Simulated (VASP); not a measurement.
# SrC2 (I4/mmm) in VASP: notebook, part 2 of 2

VASP 6.6.1. Earlier steps stand in the parts before.

## 5. Single point, PBEsol

This run uses another cell than the first one, of 17.25 Å³/atom.

INCAR

```
PREC = Accurate ; ENCUT = 1300
EDIFF = 1E-6 ; ISMEAR = 0
SIGMA = 0.01 ; LREAL = False
LASPH = True ; NELM = 120
ALGO = Normal ; ISIF = 2
LWAVE = False ; LCHARG = False
GGA = PS ; NBANDS = 16
GGA_COMPAT = False
```

KPOINTS

```
Automatic mesh
0
Gamma
  6 6 6
```

POSCAR

```
SrC2
1.0
   -1.9726430985      1.9726430985      3.3243936841
    1.9726430985     -1.9726430985      3.3243936841
    1.9726430985      1.9726430985     -3.3243936841
Sr C
1 2
Direct
    0.0000000000      0.0000000000      0.0000000000
    0.4054629535      0.4054629535      0.0000000000
    0.5945370465      0.5945370465      0.0000000000
```

Potentials or basis: VASP PAW PBE potentials, release 64 (Sr_sv, C_h).

Run with:

```
cat potpaw_PBE.64/Sr_sv/POTCAR potpaw_PBE.64/C_h/POTCAR > POTCAR
mpirun -np 1 vasp_std > vasp.out
```

OUTCAR:

```text
PREC = Accurate
   ENCUT = 1300
   EDIFF = 1E-6
   ISMEAR = 0
   LREAL = False
   LASPH = True
   NELM = 120
   ISIF = 2
   GGA = PS

 ion  position               nearest neighbor table
   1  0.000  0.000  0.000-   2 2.70   3 2.70   3 2.86   3 2.86   2 2.86   2 2.86   3 2.86   3 2.86
                             2 2.86   2 2.86
   2  0.405  0.405  0.000-   3 1.26   1 2.70   1 2.86   1 2.86   1 2.86   1 2.86
   3  0.595  0.595  0.000-   2 1.26   1 2.70   1 2.86   1 2.86   1 2.86   1 2.86

  LATTYP: Found a body centered tetragonal cell.
 ALAT       =     3.9452861970
 C/A-ratio  =     1.6852484297

  Lattice vectors:

 A1 = (  -1.9726430985,   1.9726430985,   3.3243936841)
 A2 = (   1.9726430985,  -1.9726430985,   3.3243936841)
 A3 = (   1.9726430985,   1.9726430985,  -3.3243936841)

Analysis of symmetry for initial positions (statically):
=====================================================================
 Subroutine PRICEL returns:
 Original cell was already a primitive cell.

 Routine SETGRP: Setting up the symmetry group for a
 body centered tetragonal supercell.

[... 163 lines left out ...]
  ext. energy  EPLUGINS =         0.00000000
  ---------------------------------------------------
  free energy    TOTEN  =       -20.81015380 eV

  energy without entropy =      -20.81015380  energy(sigma->0) =      -20.81015380

 E-fermi :   1.4557     XC(G=0):  -9.6279

 val. band max:        1.3893142802   @ k =  -0.3333  -0.3333   0.3333
 cond. band min:       2.5649612959   @ k =   0.5000   0.5000  -0.0000
 fundamental gap:      1.1756470157
 Fermi energy:         1.4556654181

 k-point     1 :       0.0000    0.0000    0.0000
  band No.  band energies     occupation
      1     -31.4054      2.00000
      2     -13.4263      2.00000
      3     -13.4263      2.00000
      4     -13.3211      2.00000
      5     -11.2161      2.00000
      6      -1.0452      2.00000
[... 433 lines left out ...]
      3     -13.4479      2.00000
      4     -13.4407      2.00000
      5     -10.8639      2.00000
      6      -2.5177      2.00000
[... 8 lines left out ...]
     15      10.1455      0.00000
     16      10.6376      0.00000

 [... further k-points ...]
[... 5 lines left out ...]
  --------------------------------------------------------------------------------------
  -------------------------------------------------------------------------------------
  Total        1.3526647      1.3526647      1.4218947      0.0000000      0.0000000      0.0000000
  in kB       41.8823725     41.8823725     44.0259297      0.0000000      0.0000000      0.0000000
  external PRESSURE =      42.5968916 kB  Pullay stress =       0.0000000 kB

 VOLUME and BASIS-vectors are now :
 -----------------------------------------------------------------------------
  energy-cutoff  :     1300.00
  volume of cell :       51.75
      direct lattice vectors                 reciprocal lattice vectors
    -1.972643099  1.972643099  3.324393684     0.000000000  0.253467036  0.150403366
     1.972643099 -1.972643099  3.324393684     0.253467036  0.000000000  0.150403366
     1.972643099  1.972643099 -3.324393684     0.253467036  0.253467036  0.000000000

 POSITION                                       TOTAL-FORCE (eV/Angst)
 -----------------------------------------------------------------------------------
      0.00000      0.00000      0.00000        -0.000000     -0.000000      0.000000
      0.00000      0.00000      2.69584         0.000000      0.000000     -0.028493
      0.00000      0.00000      3.95295         0.000000      0.000000      0.028493
 -----------------------------------------------------------------------------------
    total drift:                                0.000000     -0.000000      0.000000

  FREE ENERGIE OF THE ION-ELECTRON SYSTEM (eV)
  ---------------------------------------------------
  free  energy   TOTEN  =       -20.8101538021 eV

  energy  without entropy=      -20.8101538021  energy(sigma->0) =      -20.81015380
```

OSZICAR:

```text
N       E                     dE             d eps       ncg     rms          rms(c)
DAV:   1     0.114388510085E+03    0.11439E+03   -0.15152E+04   960   0.216E+03
DAV:   2    -0.144087068930E+02   -0.12880E+03   -0.12076E+03  1312   0.288E+02
DAV:   3    -0.232311930152E+02   -0.88225E+01   -0.87795E+01  1296   0.676E+01
DAV:   4    -0.235446589901E+02   -0.31347E+00   -0.31333E+00  1440   0.111E+01
DAV:   5    -0.235480654368E+02   -0.34064E-02   -0.34063E-02  1312   0.113E+00    0.169E+01
DAV:   6    -0.210088819998E+02    0.25392E+01   -0.45111E+00  1184   0.125E+01    0.139E+01
DAV:   7    -0.208075517640E+02    0.20133E+00   -0.15981E+00  1288   0.753E+00    0.782E+00
DAV:   8    -0.208204172945E+02   -0.12866E-01   -0.27487E-01  1216   0.328E+00    0.100E+00
DAV:   9    -0.208096058348E+02    0.10811E-01   -0.49853E-02  1200   0.128E+00    0.361E-01
DAV:  10    -0.208101816304E+02   -0.57580E-03   -0.36351E-03  1280   0.383E-01    0.151E-01
DAV:  11    -0.208101521414E+02    0.29489E-04   -0.24143E-04  1288   0.107E-01    0.377E-02
DAV:  12    -0.208101525739E+02   -0.43249E-06   -0.25251E-05  1192   0.363E-02    0.117E-02
DAV:  13    -0.208101545252E+02   -0.19512E-05   -0.57023E-06  1536   0.155E-02    0.969E-03
DAV:  14    -0.208101538021E+02    0.72309E-06   -0.30112E-06  1168   0.110E-02
   1 F= -.20810154E+02 E0= -.20810154E+02  d E =-.396554E-23
```

stdout:

```text
POSCAR found type information on POSCAR SrC
 POSCAR found :  2 types and       3 ions
 scaLAPACK will be used
 -----------------------------------------------------------------------------
|                                                                             |
|                                                                             |
|     You enforced a specific xc type in the INCAR file but a different       |
|     I HOPE YOU KNOW WHAT YOU ARE DOING!                                     |
|                                                                             |
 -----------------------------------------------------------------------------

 LDA part: xc-table for (Slater+PW92), standard interpolation
 POSCAR, INCAR and KPOINTS ok, starting setup
 FFT: planning ... GRIDC
 FFT: planning ... GRID_SOFT
 FFT: planning ... GRID
 WAVECAR not read
 entering main loop
```

It took 2.1 min on 1 thread of Intel Xeon Platinum 8259CL at 2.50GHz (Skylake/Cascade Lake), shared host; peak memory 0.44 GiB.

What came out:

* Free energy: -20.8102 eV
* Pressure: 4.3 GPa
* Largest force: 0.028 eV/Å
* Band gap on the k mesh: 1.18 eV (least direct gap 2.09 eV)

Forces on the atoms (eV/Å):
```
Sr   0.000  0.000  0.000
C    0.000  0.000 -0.028
C    0.000  0.000  0.028
```

Stress tensor (GPa, compression positive):
```
4.19 0.00 0.00
0.00 4.19 0.00
0.00 0.00 4.40
```

Caveat: the cell stands under pressure; the PAW data sets were made with another functional, which shifts forces and pressure a little.

## 6. Single point, PBEsol

This run uses another cell than the first one, of 16.78 Å³/atom.

INCAR

```
SYSTEM = SrC2
PREC = Accurate
ENCUT = 1300
EDIFF = 1E-6
ISMEAR = 0
SIGMA = 0.01
LREAL = .FALSE.
LASPH = .TRUE.
NELM = 120
ALGO = Normal
ISIF = 2
LWAVE = .FALSE.
LCHARG = .FALSE.
GGA = PS
NBANDS = 16
GGA_COMPAT = .FALSE.
```

KPOINTS

```
Automatic mesh
0
G
  6 6 6
  0 0 0
```

POSCAR

```
SrC2
1.0
   -1.9515877375      1.9515877375      3.3039586984
    1.9515877375     -1.9515877375      3.3039586984
    1.9515877375      1.9515877375     -3.3039586984
Sr C
1 2
Direct
    0.0000000000      0.0000000000      0.0000000000
    0.4049822860      0.4049822860      0.0000000000
    0.5950177140      0.5950177140      0.0000000000
```

Potentials or basis: VASP PAW PBE potentials, release 64 (Sr_sv, C_h).

Run with:

```
cat potpaw_PBE.64/Sr_sv/POTCAR potpaw_PBE.64/C_h/POTCAR > POTCAR
mpirun -np 1 vasp_std > vasp.out
```

It took 67 s on 1 thread of AMD EPYC 9R45 (Zen 5), shared host; peak memory 0.42 GiB.

It converged, with:

| Item | Value |
| --- | --- |
| Free energy | -20.7637 eV |
| Pressure | 6.3 GPa |
| Largest force | 0.033 eV/Å |
| Band gap on the k mesh | 1.06 eV (least direct gap 2.01 eV) |

Forces on the atoms (eV/Å):
```
Sr   0.000  0.000  0.000
C    0.000  0.000 -0.033
C    0.000  0.000  0.033
```

Stress tensor (GPa, compression positive):
```
6.25 0.00 0.00
0.00 6.25 0.00
0.00 0.00 6.43
```

Levels at points of the mesh, in eV from the valence-band top:
| k point | band 7 | band 8 | band 9 | band 10 | band 11 | band 12 |
| --- | --- | --- | --- | --- | --- | --- |
| (0.00, 0.00, 0.00) | -2.35 | -0.90 | -0.90 | 3.23 | 3.23 | 4.43 |
| (0.50, 0.00, 0.00) | -2.46 | -1.96 | -0.38 | 4.75 | 5.84 | 6.84 |
| (0.50, 0.50, 0.00) | -1.99 | -1.20 | -0.95 | 1.06 | 5.85 | 8.01 |
| (0.50, 0.50, 0.50) | -1.29 | -1.29 | -0.03 | 3.09 | 6.72 | 6.87 |

Caveat: the cell stands under pressure; the PAW data sets were made with another functional, which shifts forces and pressure a little. A k mesh can miss the band edges.

## 7. Overview

```tsv
cell	gap on the mesh (eV)	pressure (GPa)	largest force (eV/Å)
a = 4.424 Å, angles 125.5, 125.5, 80.7°, 3 atoms, atomic positions A	1.44	0.2	0.03
a = 4.274 Å, angles 126.2, 126.2, 79.5°, 3 atoms, atomic positions B	0.95	8.3	0.03
a = 4.378 Å, angles 125.8, 125.8, 80.3°, 3 atoms, atomic positions C	1.30	2.3	0.04
a = 4.340 Å, angles 125.9, 125.9, 80.0°, 3 atoms, atomic positions D	1.18	4.3	0.03
a = 4.305 Å, angles 126.1, 126.1, 79.7°, 3 atoms, atomic positions E	1.06	6.3	0.03
```

Alike in all rows: task single point; level PBEsol; potentials or basis VASP PAW PBE potentials, release 64 (Sr_sv, C_h); no spin polarisation; k mesh 6 × 6 × 6; cutoff (eV) 1300; smearing gaussian 0.01 eV.

Caveats: the PAW data sets were made with another functional, which shifts forces and pressure a little; the cell stands under pressure (at least some runs).

Absolute energies hang on the potentials; compare differences alone.
